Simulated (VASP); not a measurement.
# MnSbSe2I: magnetic orders, part 2 of 2

Wanted: the lowest of several collinear orders of MnSbSe2I. The start is a cell from a database of measured crystal structures.

VASP 6.6.1, plane waves and PAW; the level of theory is named at each step.

So far. Step 2 (Magnetic order, start order fm, signs ++): The largest moment at the end is 4.30 μB, and the moments of the cell sum to 10.00 μB.

### Step 3. Magnetic order, start order AFM 1, signs +-

This step: PBEsol, spin-polarised, from moments of both signs; plane waves and PAW (I, Sb, Se, Mn_pv) (VASP 6.6.1).

INCAR reads:

```
SYSTEM = MnSbSe2I
PREC = Normal
ENCUT = 350
EDIFF = 1E-06
NELM = 150
ISMEAR = 0
SIGMA = 0.05
LREAL = .FALSE.
ALGO = Normal
GGA = PS
NBANDS = 47
ISPIN = 2
MAGMOM = 0 0 0 0 0 0 0 0 4 -4
LMAXMIX = 4
LORBIT = 11
LWAVE = .FALSE.
LCHARG = .TRUE.
KPAR = 2
AMIX = 0.2
BMIX = 1E-04
AMIX_MAG = 0.8
BMIX_MAG = 1E-04
```

POSCAR reads:

```
MnSbSe2I
1.0
    6.6595000000     -2.0179500000      0.0000000000
    6.6595000000      2.0179500000      0.0000000000
   -0.2239658708      0.0000000000     10.1025177203
I Sb Se Mn
2 2 4 2
Direct
    0.6366400000      0.6366400000      0.9229000000
    0.3633600000      0.3633600000      0.0771000000
    0.7061500000      0.7061500000      0.3152400000
    0.2938500000      0.2938500000      0.6847600000
    0.6389000000      0.6389000000      0.5547700000
    0.3611000000      0.3611000000      0.4452300000
    0.9255800000      0.9255800000      0.7419900000
    0.0744200000      0.0744200000      0.2580100000
    0.0000000000      0.0000000000      0.0000000000
    0.0000000000      0.0000000000      0.5000000000
```

KPOINTS reads:

```
Automatic mesh
0
Gamma
5 5 2
0 0 0
```

PAW data sets: I, Sb, Se and Mn_pv (PBE family, release 64).

Run with:

```bash
$ mpirun -np 2 vasp_std
```

Output:

```text
[banner, memory and clock lines left out]
running    2 mpi-ranks, on    1 nodes
 distrk:  each k-point on    1 cores,    2 groups
 distr:  one band on    1 cores,    1 groups

 POSCAR found type information on POSCAR I SbSeMn
 POSCAR found :  4 types and      10 ions
 [... a notice as in an earlier step ...]

 LDA part: xc-table for (Slater+PW92), standard interpolation
 POSCAR, INCAR and KPOINTS ok, starting setup
 FFT: planning ... GRIDC
 FFT: planning ... GRID_SOFT
 FFT: planning ... GRID
 WAVECAR not read
 entering main loop
       N       E                     dE             d eps       ncg     rms          rms(c)
DAV:   1     0.467322489160E+03    0.46732E+03   -0.27696E+04  3872   0.103E+03
DAV:   2    -0.248266043132E+01   -0.46981E+03   -0.45033E+03  3804   0.271E+02
DAV:   3    -0.512167771884E+02   -0.48734E+02   -0.47793E+02  4331   0.862E+01
DAV:   4    -0.528110836275E+02   -0.15943E+01   -0.15766E+01  4095   0.158E+01
DAV:   5    -0.528447545680E+02   -0.33671E-01   -0.33640E-01  4221   0.266E+00    0.156E+01
DAV:   6    -0.506381067900E+02    0.22066E+01   -0.18118E+01  4713   0.245E+01    0.143E+01
DAV:   7    -0.505577011284E+02    0.80406E-01   -0.18416E+00  4315   0.603E+00    0.102E+01
DAV:   8    -0.504802722362E+02    0.77429E-01   -0.45111E-01  4277   0.298E+00    0.647E+00
DAV:   9    -0.504561417089E+02    0.24131E-01   -0.15803E-01  4037   0.201E+00    0.287E+00
DAV:  10    -0.504530191411E+02    0.31226E-02   -0.59246E-02  3924   0.239E+00    0.734E-01
DAV:  11    -0.504522211100E+02    0.79803E-03   -0.92330E-03  3990   0.509E-01    0.365E-01
DAV:  12    -0.504517528163E+02    0.46829E-03   -0.27153E-03  4210   0.365E-01    0.251E-01
DAV:  13    -0.504516945262E+02    0.58290E-04   -0.95897E-04  4242   0.146E-01    0.121E-01
DAV:  14    -0.504516744815E+02    0.20045E-04   -0.14496E-04  4207   0.803E-02    0.746E-02
DAV:  15    -0.504516540261E+02    0.20455E-04   -0.87575E-05  4360   0.469E-02    0.452E-02
DAV:  16    -0.504516545599E+02   -0.53377E-06   -0.29488E-05  4217   0.271E-02    0.148E-02
DAV:  17    -0.504516540452E+02    0.51473E-06   -0.40165E-06  3926   0.105E-02
   1 F= -.50451654E+02 E0= -.50451654E+02  d E =-.113284E-14  mag=    -0.0000
```

Elapsed: 2.6 min, on 2 MPI ranks of AMD EPYC 7R43, shared host; peak memory 0.71 GiB; 5.2 min of CPU time.

Parts of OUTCAR (step 3):

```text
The static configuration has the point symmetry C_2h.

 Found     18 irreducible k-points:

   NELECT =      74.0000    total number of electrons

 E-fermi :   5.0242

 spin component 1
 k-point     1 :       0.0000    0.0000    0.0000
  band No.  band energies     occupation
    ...
     33       3.3505      1.00000
     34       3.6514      1.00000
     35       3.8063      1.00000
     36       4.1228      1.00000
     37       4.4035      1.00000
     38       5.6536      0.00000
     39       5.7296      0.00000
     40       5.9061      0.00000
     41       5.9680      0.00000
     42       6.1552      0.00000
    ...

 k-point     2 :       0.2000    0.0000   -0.0000
  band No.  band energies     occupation
    ...
     33       3.3441      1.00000
     34       3.6424      1.00000
     35       3.7691      1.00000
     36       4.0701      1.00000
     37       4.4208      1.00000
     38       5.9859      0.00000
     39       6.0729      0.00000
     40       6.1324      0.00000
     41       6.3073      0.00000
     42       6.5117      0.00000
    ...

 k-point     3 :       0.4000    0.0000    0.0000
  band No.  band energies     occupation
    ...
     33       2.9423      1.00000
     34       3.0063      1.00000
     35       3.3523      1.00000
     36       3.8216      1.00000
     37       4.3100      1.00000
     38       5.7990      0.00000
     39       6.0715      0.00000
     40       6.2326      0.00000
     41       6.3826      0.00000
     42       6.6189      0.00000
    ...

 k-point     4 :       0.2000    0.2000   -0.0000
  band No.  band energies     occupation
    ...
     33       3.3274      1.00000
     34       3.6489      1.00000
     35       3.7598      1.00000
     36       4.2250      1.00000
     37       4.5437      1.00000
     38       5.4713      0.00000
     39       5.7717      0.00000
     40       5.9430      0.00000
     41       6.0745      0.00000
     42       6.2839      0.00000
    ...

  Total       -2.7279464     -2.9060992     -2.6439563      0.0000000      0.0000000     -0.3254314
  in kB      -16.0966230    -17.1478381    -15.6010277      0.0000000      0.0000000     -1.9202527
  external PRESSURE =     -16.2818296 kB  Pullay stress =       0.0000000 kB

 POSITION                                       TOTAL-FORCE (eV/Angst)
 -----------------------------------------------------------------------------------
      8.27271      0.00000      9.32361        -0.255172      0.000000      0.091367
      4.82232      0.00000      0.77890         0.255172      0.000000     -0.091367
      9.33461      0.00000      3.18472         0.356794      0.000000     -0.088679
      3.76043      0.00000      6.91780        -0.356794      0.000000      0.088679
      8.38526      0.00000      5.60457        -0.314310      0.000000      0.185068
      4.70977      0.00000      4.49794         0.314310      0.000000     -0.185068
     12.16162      0.00000      7.49597         0.349028      0.000000      0.036258
      0.93341      0.00000      2.60655        -0.349028      0.000000     -0.036258
      0.00000      0.00000      0.00000         0.000000     -0.000000      0.000000
     -0.11198      0.00000      5.05126         0.000000     -0.000000      0.000000
 -----------------------------------------------------------------------------------
    total drift:                               -0.000000     -0.000000      0.000000

  FREE ENERGIE OF THE ION-ELECTRON SYSTEM (eV)
  ---------------------------------------------------
  free  energy   TOTEN  =       -50.4516540452 eV

  energy  without entropy=      -50.4516540452  energy(sigma->0) =      -50.45165405

 total charge
# of ion       s       p       d       tot
------------------------------------------
    1        1.510   2.762   0.019   4.292
    2        1.510   2.762   0.019   4.292
    3        1.288   0.951   0.057   2.295
    4        1.288   0.951   0.057   2.295
    5        1.475   2.303   0.030   3.809
    6        1.475   2.303   0.030   3.809
    7        1.474   2.309   0.030   3.814
    8        1.474   2.309   0.030   3.814
    9        0.219   6.156   4.927  11.301
   10        0.225   6.157   4.915  11.297
--------------------------------------------------
tot         11.938  28.963  10.115  51.017

 magnetization (x)
# of ion       s       p       d       tot
------------------------------------------
    1        0.006   0.052   0.004   0.062
    2        0.006   0.052   0.004   0.062
    3        0.001  -0.021  -0.001  -0.022
    4        0.001  -0.021  -0.001  -0.022
    5       -0.008  -0.012  -0.004  -0.023
    6       -0.008  -0.012  -0.004  -0.023
    7        0.002  -0.009  -0.001  -0.008
    8        0.002  -0.009  -0.001  -0.008
    9        0.033   0.025   4.199   4.257
   10       -0.035  -0.027  -4.180  -4.242
--------------------------------------------------
tot         -0.001   0.017   0.017   0.032

[... 8 parts as in an earlier step ...]

[... 9 further parts left out ...]
```

Numbers from this step:

```yaml
electronic_cycles: 17
free_energy_toten: -50.4517 eV
fermi_energy: 5.024 eV
gap_on_the_k_mesh: 0.5864 eV
least_direct_gap_on_the_k_mesh: 0.5875 eV
```

Spin moment in the PAW sphere by atom:

| atom | spin moment in the PAW sphere (μB) |
| --- | --- |
| I1 | 0.06 |
| I2 | 0.06 |
| Sb3 | -0.02 |
| Sb4 | -0.02 |
| Se5 | -0.02 |
| Se6 | -0.02 |
| Se7 | -0.01 |
| Se8 | -0.01 |
| Mn9 | 4.26 |
| Mn10 | -4.24 |

Force by atom:

```
atom  x (eV/Å)  y (eV/Å)  z (eV/Å)   size
  I1    -0.255     0.000     0.091  0.271
  I2     0.255     0.000    -0.091  0.271
 Sb3     0.357     0.000    -0.089  0.368
 Sb4    -0.357     0.000     0.089  0.368
 Se5    -0.314     0.000     0.185  0.365
 Se6     0.314     0.000    -0.185  0.365
 Se7     0.349     0.000     0.036  0.351
 Se8    -0.349     0.000    -0.036  0.351
 Mn9     0.000     0.000     0.000  0.000
Mn10     0.000     0.000     0.000  0.000
```

Spin density in the ac plane of the conventional cell at fractional y = 0.000, with atoms of I and Sb and Se and Mn within 0.2 Å of it.

Values in e/Å³, 13 rows by 16 columns, each cell a mean:
```
 1.7  0.1  0.0  0.0  0.0  0.0  0.0  0.0  0.0  0.0  0.0  0.0  0.0  0.0  0.0  1.2
 0.1  0.0  0.0  0.0  0.0  0.0  0.0  0.0  0.0  0.0  0.0  0.0  0.0  0.0  0.0  0.0
 0.0  0.0  0.0  0.0  0.0  0.0  0.0  0.0  0.0  0.0  0.0  0.0  0.0  0.0  0.0  0.0
 0.0  0.0  0.0  0.0  0.0  0.0  0.0  0.0  0.0  0.0  0.0  0.0  0.0  0.0  0.0  0.0
 0.0  0.0  0.0  0.0  0.0  0.0  0.0  0.0  0.0  0.0  0.0  0.0  0.0  0.0  0.0  0.0
-0.8 -0.1  0.0  0.0  0.0  0.0  0.0  0.0  0.0  0.0  0.0  0.0  0.0  0.0  0.0 -0.5
-3.2 -0.1  0.0  0.0  0.0  0.0  0.0  0.0  0.0  0.0  0.0  0.0  0.0  0.0 -0.1 -2.2
-0.3  0.0  0.0  0.0  0.0  0.0  0.0  0.0  0.0  0.0  0.0  0.0  0.0  0.0  0.0 -0.3
 0.0  0.0  0.0  0.0  0.0  0.0  0.0  0.0  0.0  0.0  0.0  0.0  0.0  0.0  0.0  0.0
 0.0  0.0  0.0  0.0  0.0  0.0  0.0  0.0  0.0  0.0  0.0  0.0  0.0  0.0  0.0  0.0
 0.0  0.0  0.0  0.0  0.0  0.0  0.0  0.0  0.0  0.0  0.0  0.0  0.0  0.0  0.0  0.0
 0.1  0.0  0.0  0.0  0.0  0.0  0.0  0.0  0.0  0.0  0.0  0.0  0.0  0.0  0.0  0.1
 2.6  0.1  0.0  0.0  0.0  0.0  0.0  0.0  0.0  0.0  0.0  0.0  0.0  0.0  0.0  1.7
```
Columns run along a (13.3 Å), rows up along c (10.1 Å), edges of the conventional cell, whose origin can differ from the input's. Atoms in or near the plane, at fractional coordinates: I at (0.64, 0.92), I at (0.36, 0.08), Sb at (0.71, 0.32), Sb at (0.29, 0.68), Se at (0.64, 0.55), Se at (0.36, 0.45), Se at (0.93, 0.74), Se at (0.07, 0.26), Mn at (0.00, 0.00), Mn at (0.00, 0.50).

Valence density in the ac plane of the conventional cell at fractional y = 0.000, with atoms of I and Sb and Se and Mn within 0.2 Å of it. It is the smooth field of the valence electrons, not physical close to the nuclei.

Values in units of 1e0 e/Å³, 13 rows by 16 columns, each cell a mean:
```
4.6 0.2 0.1 0.0 0.1 0.3 0.3 0.1 0.2 0.5 0.2 0.5 0.1 0.0 0.1 3.3
0.2 0.1 0.0 0.0 0.0 0.1 0.0 0.0 0.2 0.5 0.4 0.4 0.1 0.1 0.2 0.3
0.2 0.0 0.0 0.1 0.2 0.2 0.1 0.0 0.1 0.2 0.3 0.1 0.0 0.2 0.7 0.7
0.2 0.0 0.0 0.3 0.2 0.2 0.1 0.0 0.0 0.1 0.1 0.1 0.1 0.3 0.5 0.6
0.2 0.0 0.1 0.2 0.1 0.2 0.1 0.0 0.1 0.3 0.5 0.2 0.1 0.2 0.5 0.5
2.2 0.1 0.1 0.1 0.3 0.5 0.3 0.1 0.1 0.7 0.4 0.5 0.1 0.0 0.1 1.5
8.6 0.2 0.1 0.1 0.3 0.6 0.6 0.2 0.1 0.5 0.7 0.4 0.1 0.0 0.1 5.9
1.1 0.2 0.1 0.1 0.4 0.6 0.6 0.2 0.1 0.2 0.4 0.3 0.2 0.1 0.1 0.7
0.5 0.6 0.3 0.1 0.1 0.4 0.3 0.1 0.0 0.1 0.3 0.0 0.3 0.1 0.0 0.1
0.7 0.3 0.5 0.1 0.1 0.1 0.1 0.0 0.0 0.1 0.3 0.2 0.3 0.1 0.0 0.1
0.5 0.7 0.3 0.0 0.1 0.4 0.4 0.1 0.0 0.0 0.1 0.2 0.1 0.0 0.0 0.1
0.4 0.2 0.1 0.0 0.4 0.3 0.4 0.3 0.0 0.1 0.1 0.0 0.0 0.0 0.1 0.2
6.9 0.2 0.0 0.0 0.3 0.5 0.5 0.3 0.1 0.3 0.5 0.2 0.0 0.0 0.1 4.6
```
Columns run along a (13.3 Å), rows up along c (10.1 Å), edges of the conventional cell, whose origin can differ from the input's. Atoms in or near the plane, at fractional coordinates: I at (0.64, 0.92), I at (0.36, 0.08), Sb at (0.71, 0.32), Sb at (0.29, 0.68), Se at (0.64, 0.55), Se at (0.36, 0.45), Se at (0.93, 0.74), Se at (0.07, 0.26), Mn at (0.00, 0.00), Mn at (0.00, 0.50).

The largest moment at the end is 4.26 μB, and the moments of the cell sum to 0.00 μB.

### Step 4. No spin polarisation

This step: PBEsol, no spin polarisation; plane waves and PAW (I, Sb, Se, Mn_pv) (VASP 6.6.1).

A run without spin shows what magnetism as such gains.

Edit INCAR of step 3 so:

```diff
@@ -11,8 +11,5 @@
 NBANDS = 47
-ISPIN = 2
-MAGMOM = 0 0 0 0 0 0 0 0 4 -4
-LMAXMIX = 4
 LORBIT = 11
 LWAVE = .FALSE.
-LCHARG = .TRUE.
+LCHARG = .FALSE.
 KPAR = 2
```

POSCAR is that of step 3.

KPOINTS is that of step 3.

Run with:

```bash
$ mpirun -np 2 vasp_std
```

Output:

```text
[... set-up lines as in an earlier step ...]
 entering main loop
       N       E                     dE             d eps       ncg     rms          rms(c)
DAV:   1     0.464967639732E+03    0.46497E+03   -0.27714E+04  1956   0.103E+03
DAV:   2     0.131372519259E+01   -0.46365E+03   -0.44451E+03  1873   0.271E+02
DAV:   3    -0.474647296592E+02   -0.48778E+02   -0.47264E+02  2097   0.850E+01
DAV:   4    -0.492662427508E+02   -0.18015E+01   -0.17579E+01  2170   0.158E+01
DAV:   5    -0.493082140496E+02   -0.41971E-01   -0.41878E-01  2148   0.269E+00    0.204E+01
DAV:   6    -0.579191549081E+02   -0.86109E+01   -0.10548E+02  2122   0.406E+01    0.382E+01
DAV:   7    -0.507146902532E+02    0.72045E+01   -0.38857E+01  2148   0.566E+01    0.419E+01
DAV:   8    -0.471855915575E+02    0.35291E+01   -0.64709E+01  2158   0.176E+01    0.218E+01
DAV:   9    -0.460917863442E+02    0.10938E+01   -0.14984E+01  2031   0.743E+00    0.126E+01
DAV:  10    -0.457978793547E+02    0.29391E+00   -0.50015E-01  2146   0.260E+00    0.841E+00
DAV:  11    -0.458459116402E+02   -0.48032E-01   -0.22624E+00  2096   0.245E+00    0.817E+00
DAV:  12    -0.457816523268E+02    0.64259E-01   -0.10166E+00  1973   0.147E+00    0.421E+00
DAV:  13    -0.458121373137E+02   -0.30485E-01   -0.67501E-01  2003   0.102E+00    0.502E+00
DAV:  14    -0.457955514078E+02    0.16586E-01   -0.20206E-01  2126   0.730E-01    0.133E+00
DAV:  15    -0.457957532540E+02   -0.20185E-03   -0.67892E-02  1933   0.499E-01    0.146E+00
DAV:  16    -0.457973616151E+02   -0.16084E-02   -0.26185E-02  2052   0.337E-01    0.189E+00
DAV:  17    -0.457968259147E+02    0.53570E-03   -0.13039E-02  1972   0.229E-01    0.127E+00
DAV:  18    -0.457959480841E+02    0.87783E-03   -0.20034E-02  2182   0.179E-01    0.568E-01
DAV:  19    -0.457960397858E+02   -0.91702E-04   -0.74975E-03  2049   0.136E-01    0.383E-01
DAV:  20    -0.457960186910E+02    0.21095E-04   -0.25020E-03  1911   0.101E-01    0.291E-01
DAV:  21    -0.457959303389E+02    0.88352E-04   -0.10449E-03  1953   0.611E-02    0.290E-01
DAV:  22    -0.457959153824E+02    0.14956E-04   -0.14041E-03  1927   0.460E-02    0.194E-01
DAV:  23    -0.457958661303E+02    0.49252E-04   -0.69590E-04  1973   0.397E-02    0.826E-02
DAV:  24    -0.457958907457E+02   -0.24615E-04   -0.45849E-04  1920   0.290E-02    0.157E-01
DAV:  25    -0.457958558443E+02    0.34901E-04   -0.29996E-04  1591   0.223E-02    0.389E-02
DAV:  26    -0.457958716804E+02   -0.15836E-04   -0.15504E-04  1429   0.184E-02    0.948E-02
DAV:  27    -0.457958575300E+02    0.14150E-04   -0.97012E-05  1205   0.128E-02    0.175E-02
DAV:  28    -0.457958643347E+02   -0.68047E-05   -0.46230E-05  1172   0.106E-02    0.574E-02
DAV:  29    -0.457958591935E+02    0.51412E-05   -0.27556E-05  1011   0.733E-03    0.885E-03
DAV:  30    -0.457958618836E+02   -0.26901E-05   -0.13220E-05   947   0.588E-03    0.368E-02
DAV:  31    -0.457958598687E+02    0.20149E-05   -0.76867E-06   867   0.405E-03    0.802E-03
DAV:  32    -0.457958610433E+02   -0.11746E-05   -0.36298E-06   867   0.324E-03    0.250E-02
DAV:  33    -0.457958602338E+02    0.80943E-06   -0.22567E-06   867   0.222E-03
   1 F= -.45795860E+02 E0= -.45774046E+02  d E =-.436290E-01
```

The job ended after 2.2 min (2 MPI ranks; peak memory 0.53 GiB).

From OUTCAR (step 4):

```text
The static configuration has the point symmetry C_2h.

 Found     18 irreducible k-points:

   NELECT =      74.0000    total number of electrons

 E-fermi :   4.9253

 k-point     1 :       0.0000    0.0000    0.0000
  band No.  band energies     occupation
    ...
     34       4.5807      2.00000
     35       4.6990      2.00000
     36       4.8171      1.99779
     37       4.8233      1.99610
     38       4.9229      1.05400
     39       5.0940      0.00000
     40       5.2534      0.00000
     41       5.5741      0.00000
     42       5.6169      0.00000
     43       5.6747      0.00000
    ...

 k-point     2 :       0.2000    0.0000   -0.0000
  band No.  band energies     occupation
    ...
     33       4.7116      2.00000
     34       4.7545      2.00000
     35       4.7811      1.99995
     36       4.8626      1.92406
     37       4.8706      1.87865
     38       4.9621      0.29834
     39       5.2770      0.00000
     40       5.4620      0.00000
     41       5.6055      0.00000
     42       5.9771      0.00000
    ...

  Total      -11.8223542    -13.2270659    -13.6042576      0.0000000      0.0000000     -0.0970166
  in kB      -69.7594276    -78.0481219    -80.2737938      0.0000000      0.0000000     -0.5724596
  external PRESSURE =     -76.0271144 kB  Pullay stress =       0.0000000 kB

 POSITION                                       TOTAL-FORCE (eV/Angst)
 -----------------------------------------------------------------------------------
      8.27271      0.00000      9.32361        -1.275027      0.000000      0.686347
      4.82232      0.00000      0.77890         1.275027      0.000000     -0.686347
      9.33461      0.00000      3.18472         0.362233      0.000000     -0.351782
      3.76043      0.00000      6.91780        -0.362233      0.000000      0.351782
      8.38526      0.00000      5.60457        -1.384280      0.000000     -0.229200
      4.70977      0.00000      4.49794         1.384280      0.000000      0.229200
     12.16162      0.00000      7.49597         0.921366      0.000000     -0.067049
      0.93341      0.00000      2.60655        -0.921366      0.000000      0.067049
      0.00000      0.00000      0.00000         0.000000      0.000000      0.000000
     -0.11198      0.00000      5.05126         0.000000      0.000000      0.000000
 -----------------------------------------------------------------------------------
    total drift:                               -0.000000     -0.000000      0.000000

  FREE ENERGIE OF THE ION-ELECTRON SYSTEM (eV)
  ---------------------------------------------------
  free  energy   TOTEN  =       -45.7958602338 eV

  energy  without entropy=      -45.7522311901  energy(sigma->0) =      -45.77404571

 total charge
# of ion       s       p       d       tot
------------------------------------------
    1        1.511   2.700   0.024   4.235
    2        1.511   2.700   0.024   4.235
    3        1.274   0.979   0.054   2.307
    4        1.274   0.979   0.054   2.307
    5        1.477   2.251   0.034   3.762
    6        1.477   2.251   0.034   3.762
    7        1.472   2.250   0.037   3.759
    8        1.472   2.250   0.037   3.759
    9        0.196   6.130   5.093  11.419
   10        0.202   6.128   5.090  11.420
--------------------------------------------------
tot         11.866  28.617  10.481  50.964

[... 8 parts as in an earlier step ...]

[... 5 further parts left out ...]
```

This run has no spin polarisation, although Mn can carry a moment. The k-mesh is coarse for a metal.

Numbers from this step:

```
electronic cycles       : 33
free energy (TOTEN)     : -45.80 eV
energy at zero smearing : -45.77 eV
Fermi energy            : 4.925 eV
metallic                : yes
```

Force by atom:

```
atom  x (eV/Å)  y (eV/Å)  z (eV/Å)  size
  I1     -1.28      0.00      0.69  1.45
  I2      1.28      0.00     -0.69  1.45
 Sb3      0.36      0.00     -0.35  0.50
 Sb4     -0.36      0.00      0.35  0.50
 Se5     -1.38      0.00     -0.23  1.40
 Se6      1.38      0.00      0.23  1.40
 Se7      0.92      0.00     -0.07  0.92
 Se8     -0.92      0.00      0.07  0.92
 Mn9      0.00      0.00      0.00  0.00
Mn10      0.00      0.00      0.00  0.00
```

Energy at zero smearing: -45.77405 eV.

### Step 5. Summary

This step: collinear magnetic orders, PBEsol; plane waves and PAW (VASP 6.6.1).

This step runs nothing: it gathers the runs above.

Numbers from this step:

```yaml
mean_moment_in_the_lowest_run: 4.249 μB
```

Orders, by row:

```csv
order,signs,energy above the lowest (meV/magnetic atom),total moment (μB),mean moment on carriers (μB),gap on the mesh (eV),"signs at the end, of the atoms given a moment"
fm,++,40.13,10,4.293,0.4795,++
afm 1,+-,0,-5.00e-6,4.25,0.5864,+-
nm,,2339,0,0,0,-
```

### Step 6. Summary of results

| Item | Value |
| --- | --- |
| mean moment in the lowest run | 4.25 μB |

**Reading.** The lowest run started as afm 1 and holds 4.25 μB on average over the atoms that were given a moment; the next state, from fm, lies 40.1 meV a magnetic atom higher. It ends with the signs +- and a net moment of 0.00 μB a cell: opposed moments that cancel. Only these collinear orders were tried, and their comparison leaves spin-orbit coupling out.

[Lines on the potential files, build, host, timing and source positions are cut from VASP's logs without a mark.]

[Logs are printed without paths, hosts, clocks, repeated set-up lines and the standing remarks that a program may print on its own settings, such as how far it seeks lower states.]

[Hosts, paths, dates, database ids (printed as entryN), source tags and the programs' standing remarks are cut or masked in the printed files.]

[Runs that stopped without an error message from VASP are left out.]

[In band tables of VASP the shares of atoms and orbitals are scaled to a sum of 1 inside the atoms' spheres.]
